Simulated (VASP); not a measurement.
# Native point defects of B2O, part 3 of 8

Which native defect is cheapest in B2O, and how does that change with the growth condition? The start is a cell from a database of measured crystal structures.

VASP 6.6.1, plane waves and PAW; the level of theory is named at each step.

So far. Step 2 (The host at zero pressure): An edge changed by 23 % against the database cell. In a metal the coarse mesh may share the blame. Step 3 (The supercell without the defect): The host is treated as a metal, as its relaxation found a gap under 0.3 eV or none, and only the neutral defect is run.

### Step 4. Reference B

This step: PBEsol; plane waves and PAW (B) (VASP 6.6.1).

System of this step: B. Symmetry: R-3m, No. 166, trigonal system. The conventional cell has a = 4.898 Å, b = 4.898 Å, c = 12.524 Å, α = 90.00°, β = 90.00°, γ = 120.00°. Nearest to B lie 6 B at 1.67 to 1.80 Å. Nearest to B lie 5 B at 1.77 to 1.80 Å.

The reference for B is its crystal, relaxed at the cutoff of the large cell.

INCAR reads:

```
SYSTEM = B
PREC = Normal
ENCUT = 400
EDIFF = 1E-05
NELM = 120
ISMEAR = 0
SIGMA = 0.1
LREAL = Auto
ALGO = Fast
GGA = PS
NBANDS = 30
LORBIT = 11
LWAVE = .FALSE.
LCHARG = .FALSE.
KPAR = 8
IBRION = 2
NSW = 25
ISIF = 3
EDIFFG = -0.02
POTIM = 0.4
```

POSCAR reads:

```
B
1.0
    2.4491963929      1.4140441968      4.1747204365
   -2.4491963929      1.4140441968      4.1747204365
    0.0000000000     -2.8280883935      4.1747204365
B
12
Direct
    0.0099700400      0.6542851200      0.0099700400
    0.0099700400      0.0099700400      0.6542851200
    0.6542851200      0.0099700400      0.0099700400
    0.3457148800      0.9900299600      0.9900299600
    0.9900299600      0.3457148800      0.9900299600
    0.9900299600      0.9900299600      0.3457148800
    0.2205655700      0.6316348300      0.2205655700
    0.2205655700      0.2205655700      0.6316348300
    0.6316348300      0.2205655700      0.2205655700
    0.3683651700      0.7794344300      0.7794344300
    0.7794344300      0.3683651700      0.7794344300
    0.7794344300      0.7794344300      0.3683651700
```

KPOINTS reads:

```
Automatic mesh
0
Gamma
7 7 7
0 0 0
```

PAW data sets: B (PBE family, release 64).

Run with:

```console
$ mpirun -np 8 vasp_std
```

Log:

```text
[banner, memory and clock lines left out]
running    8 mpi-ranks, on    1 nodes
 distrk:  each k-point on    1 cores,    8 groups
 distr:  one band on    1 cores,    1 groups

 POSCAR found type information on POSCAR B
 POSCAR found :  1 types and      12 ions
 [... a notice as in an earlier step ...]

 [... a notice as in an earlier step ...]

 LDA part: xc-table for (Slater+PW92), standard interpolation
 POSCAR, INCAR and KPOINTS ok, starting setup
 FFT: planning ... GRIDC
 FFT: planning ... GRID_SOFT
 FFT: planning ... GRID
 WAVECAR not read
 entering main loop
       N       E                     dE             d eps       ncg     rms          rms(c)
DAV:   1     0.429221462293E+02    0.42922E+02   -0.14226E+04  2640   0.893E+02
DAV:   2    -0.847810231898E+02   -0.12770E+03   -0.12192E+03  3362   0.187E+02
DAV:   3    -0.890960559496E+02   -0.43150E+01   -0.42820E+01  3472   0.313E+01
DAV:   4    -0.891253017440E+02   -0.29246E-01   -0.29220E-01  3452   0.271E+00
DAV:   5    -0.891255979726E+02   -0.29623E-03   -0.29620E-03  3428   0.263E-01    0.112E+01
RMM:   6    -0.852938840323E+02    0.38317E+01   -0.39797E+00  2640   0.696E+00    0.617E+00
RMM:   7    -0.844946008991E+02    0.79928E+00   -0.27087E+00  2640   0.588E+00    0.191E+00
RMM:   8    -0.844531273437E+02    0.41474E-01   -0.24824E-01  2640   0.227E+00    0.412E-01
RMM:   9    -0.844450496509E+02    0.80777E-02   -0.68699E-02  2641   0.958E-01    0.173E-01
RMM:  10    -0.844444329970E+02    0.61665E-03   -0.70411E-03  2640   0.385E-01    0.446E-02
RMM:  11    -0.844444733122E+02   -0.40315E-04   -0.98890E-04  2641   0.130E-01    0.209E-02
RMM:  12    -0.844444929105E+02   -0.19598E-04   -0.11765E-04  2572   0.465E-02    0.787E-03
RMM:  13    -0.844444931797E+02   -0.26920E-06   -0.29689E-05  2080   0.195E-02
   1 F= -.84444493E+02 E0= -.84444493E+02  d E =-.844445E+02
 curvature:   0.00 expect dE= 0.000E+00 dE for cont linesearch  0.000E+00
 trial: gam= 0.00000 g(F)=  0.843E-02 g(S)=  0.615E-02 ort = 0.000E+00 (trialstep = 0.100E+01)
 search vector abs. value=  0.146E-01
 bond charge predicted
       N       E                     dE             d eps       ncg     rms          rms(c)
DAV:   1    -0.844537774873E+02   -0.92846E-02   -0.33969E-01  3168   0.321E+00    0.175E-01
RMM:   2    -0.844533076941E+02    0.46979E-03   -0.75913E-03  2640   0.458E-01    0.101E-01
RMM:   3    -0.844530797166E+02    0.22798E-03   -0.10796E-03  2640   0.157E-01    0.254E-02
RMM:   4    -0.844530784188E+02    0.12978E-05   -0.11322E-04  2640   0.510E-02    0.714E-03
RMM:   5    -0.844530797347E+02   -0.13160E-05   -0.15613E-05  1896   0.183E-02
   2 F= -.84453080E+02 E0= -.84453080E+02  d E =-.858655E-02
[...]
3 F= -.84453341E+02 E0= -.84453341E+02  d E =-.884790E-02
[...]
4 F= -.84453720E+02 E0= -.84453720E+02  d E =-.378524E-03
 trial-energy change:   -0.000379  1 .order   -0.000389   -0.002752    0.001975
 step:   0.6051(harm=  0.6051)  dis= 0.00222  next Energy=   -84.454142 (dE=-0.801E-03)
 bond charge predicted
       N       E                     dE             d eps       ncg     rms          rms(c)
DAV:   1    -0.844542279607E+02   -0.51004E-03   -0.23776E-02  3072   0.779E-01    0.452E-02
RMM:   2    -0.844541572103E+02    0.70750E-04   -0.53507E-04  2640   0.124E-01    0.211E-02
RMM:   3    -0.844541439976E+02    0.13213E-04   -0.10263E-04  2639   0.450E-02    0.613E-03
RMM:   4    -0.844541441409E+02   -0.14322E-06   -0.77590E-06  1736   0.146E-02
   5 F= -.84454144E+02 E0= -.84454144E+02  d E =-.803065E-03
 curvature:  -0.35 expect dE=-0.113E-03 dE for cont linesearch -0.228E-06
 trial: gam= 0.14041 g(F)=  0.105E-03 g(S)=  0.216E-03 ort =-0.446E-04 (trialstep = 0.953E+00)
 search vector abs. value=  0.370E-03
 reached required accuracy - stopping structural energy minimisation
```

The job ended after 20 s (8 MPI ranks of Intel Xeon 6975P-C (Granite Rapids), shared host; peak memory 1.6 GiB).

OUTCAR, selected parts (step 4):

```text
  LATTYP: Found a trigonal (rhomboedric) cell.
 ALAT       =     5.0424572070
 COS(alpha) =     0.5281621509

The static configuration has the point symmetry D_3d.

 Found     44 irreducible k-points:

   k-points           NKPTS =     44   k-points in BZ     NKDIM =     44   number of bands    NBANDS=     30

   dimension x,y,z NGX =    28 NGY =   28 NGZ =   28
   dimension x,y,z NGXF=    56 NGYF=   56 NGZF=   56

   ENCUT  =  400.0 eV  29.40 Ry    5.42 a.u.   8.22  8.22  8.22*2*pi/ulx,y,z

   NELECT =      36.0000    total number of electrons

 E-fermi :   6.4932

 k-point     1 :       0.0000    0.0000    0.0000
  band No.  band energies     occupation
    ...
     14       1.4628      2.00000
     15       4.5550      2.00000
     16       5.1937      2.00000
     17       5.1937      2.00000
     18       5.6768      2.00000
     19       7.3663      0.00000
     20      10.5586      0.00000
     21      10.5586      0.00000
     22      10.7117      0.00000
     23      10.7117      0.00000
    ...

 k-point     2 :       0.1429    0.0000    0.0000
  band No.  band energies     occupation
    ...
     14       2.0473      2.00000
     15       4.3916      2.00000
     16       4.8567      2.00000
     17       4.8792      2.00000
     18       5.3560      2.00000
     19       7.5456      0.00000
     20       9.6162      0.00000
     21      10.0297      0.00000
     22      11.3010      0.00000
     23      11.6462      0.00000
    ...

  Total       -0.0766733     -0.0766733      0.2353584      0.0000000      0.0000000      0.0000000
  in kB       -1.4300699     -1.4300699      4.3897807      0.0000000      0.0000000      0.0000000
  external PRESSURE =       0.5098803 kB  Pullay stress =       0.0000000 kB

  energy-cutoff  :      400.00
  volume of cell :       85.90
      direct lattice vectors                 reciprocal lattice vectors
     2.439847624  1.408646682  4.165636786     0.204930831  0.118316870  0.080019779
    -2.439847624  1.408646682  4.165636786    -0.204930831  0.118316870  0.080019779
     0.000000000 -2.817293365  4.165636786     0.000000000 -0.236633740  0.080019779

 POSITION                                       TOTAL-FORCE (eV/Angst)
 -----------------------------------------------------------------------------------
     -1.56954      0.90618      2.81166        -0.000647      0.000373      0.019664
      0.00000     -1.81235      2.81166         0.000000     -0.000747      0.019664
      1.56954      0.90618      2.81166         0.000647      0.000373      0.019664
     -1.56954     -0.90618      9.68525        -0.000647     -0.000373     -0.019664
      1.56954     -0.90618      9.68525         0.000647     -0.000373     -0.019664
      0.00000      1.81235      9.68525        -0.000000      0.000747     -0.019664
     -0.99528      0.57463      4.47003        -0.007095      0.004097      0.000046
      0.00000     -1.14925      4.47003         0.000000     -0.008193      0.000046
      0.99528      0.57463      4.47003         0.007095      0.004097      0.000046
     -0.99528     -0.57463      8.02688        -0.007095     -0.004097     -0.000046
      0.99528     -0.57463      8.02688         0.007095     -0.004097     -0.000046
      0.00000      1.14925      8.02688        -0.000000      0.008193     -0.000046
 -----------------------------------------------------------------------------------
    total drift:                                0.000000      0.000000      0.000000

  FREE ENERGIE OF THE ION-ELECTRON SYSTEM (eV)
  ---------------------------------------------------
  free  energy   TOTEN  =       -84.4541441409 eV

  energy  without entropy=      -84.4541441409  energy(sigma->0) =      -84.45414414

 total charge
# of ion       s       p       d       tot
------------------------------------------
    1        0.707   1.407   0.000   2.113
    2        0.707   1.407   0.000   2.113
    3        0.707   1.407   0.000   2.113
    4        0.707   1.407   0.000   2.113
    5        0.707   1.407   0.000   2.113
    6        0.707   1.407   0.000   2.113
    7        0.657   1.297   0.000   1.954
    8        0.657   1.297   0.000   1.954
    9        0.657   1.297   0.000   1.954
   10        0.657   1.297   0.000   1.954
   11        0.657   1.297   0.000   1.954
   12        0.657   1.297   0.000   1.954
--------------------------------------------------
tot          8.182  16.220   0.000  24.402

[... 2 parts as in an earlier step ...]

[... 7 further parts left out ...]
```

CONTCAR:

```
B
   1.00000000000000
     2.4398476238862448    1.4086466824928012    4.1656367856461003
    -2.4398476238862448    1.4086466824928012    4.1656367856461003
     0.0000000000000000   -2.8172933648862020    4.1656367856461740
  B
    12
Direct
     0.0105564493700113    0.6538519999521240    0.0105564493700113
     0.0105564493700113    0.0105564493700113    0.6538519999521240
     0.6538519999521240    0.0105564493700113    0.0105564493700113
     0.3461480000478761    0.9894435506299887    0.9894435506299887
     0.9894435506299887    0.3461480000478761    0.9894435506299887
     0.9894435506299887    0.9894435506299887    0.3461480000478760
     0.2217147039891086    0.6296430476625808    0.2217147039891086
     0.2217147039891087    0.2217147039891087    0.6296430476625807
     0.6296430476625808    0.2217147039891086    0.2217147039891086
     0.3703569523374192    0.7782852960108914    0.7782852960108914
     0.7782852960108914    0.3703569523374192    0.7782852960108914
     0.7782852960108914    0.7782852960108914    0.3703569523374192
```

The gap is read on the k-mesh alone, so it is an upper bound where the band edges lie off the mesh.

Relaxation path:

```csv
step,energy less that of the first step (eV),largest force (eV/Å),pressure (GPa),volume (Å³)
1,0.0000,0.1720,-1.46,86.75
2,-0.0086,0.0828,-0.22,86.09
3,-0.0088,0.1018,0.02,85.96
4,-0.0092,0.0903,0.06,85.86
5,-0.0097,0.0197,0.05,85.90
```

```csv
"conventional cell, symmetrised",before,after,change
a (Å),4.898,4.880,-0.4 %
b (Å),4.898,4.880,-0.4 %
c (Å),12.524,12.497,-0.2 %
volume (Å³/atom),7.23,7.16,-1.0 %
```

Final coordinates:

```cif
data_structure
_symmetry_space_group_name_H-M 'P 1'
_symmetry_Int_Tables_number 1
_cell_length_a 5.0289
_cell_length_b 5.0289
_cell_length_c 5.0289
_cell_angle_alpha 58.047
_cell_angle_beta 58.047
_cell_angle_gamma 58.047
_cell_volume 85.90
loop_
_atom_site_label
_atom_site_type_symbol
_atom_site_fract_x
_atom_site_fract_y
_atom_site_fract_z
_atom_site_occupancy
B1 B 0.01056 0.65385 0.01056 1
B2 B 0.01056 0.01056 0.65385 1
B3 B 0.65385 0.01056 0.01056 1
B4 B 0.34615 0.98944 0.98944 1
B5 B 0.98944 0.34615 0.98944 1
B6 B 0.98944 0.98944 0.34615 1
B7 B 0.22171 0.62964 0.22171 1
B8 B 0.22171 0.22171 0.62964 1
B9 B 0.62964 0.22171 0.22171 1
B10 B 0.37036 0.77829 0.77829 1
B11 B 0.77829 0.37036 0.77829 1
B12 B 0.77829 0.77829 0.37036 1
```

Numbers from this step:

| Property | Result |
| --- | --- |
| electronic cycles | 29 |
| electrons | 36 |
| free energy (TOTEN) | -84.4541 eV |
| Fermi energy | 6.493 eV |
| labelled metallic, from the levels on this mesh | no |
| gap on the k-mesh | 1.344 eV |
| least direct gap on the k-mesh | 1.668 eV |

The run ended after 5 ionic steps, 0.010 eV below its first step, once forces and stress met EDIFFG = -0.02.

Energy at zero smearing: -84.45414 eV.

(Part 3 of 8 ends here.)

[Lines on the potential files, build, host, timing and source positions are cut from VASP's logs without a mark.]

[Logs are printed without paths, hosts, clocks, repeated set-up lines and the standing remarks that a program may print on its own settings, such as how far it seeks lower states.]

[Hosts, paths, dates, database ids (printed as entryN), source tags and the programs' standing remarks are cut or masked in the printed files.]

[In band tables of VASP the shares of atoms and orbitals are scaled to a sum of 1 inside the atoms' spheres.]

[Runs that stopped without an error message from VASP are left out.]
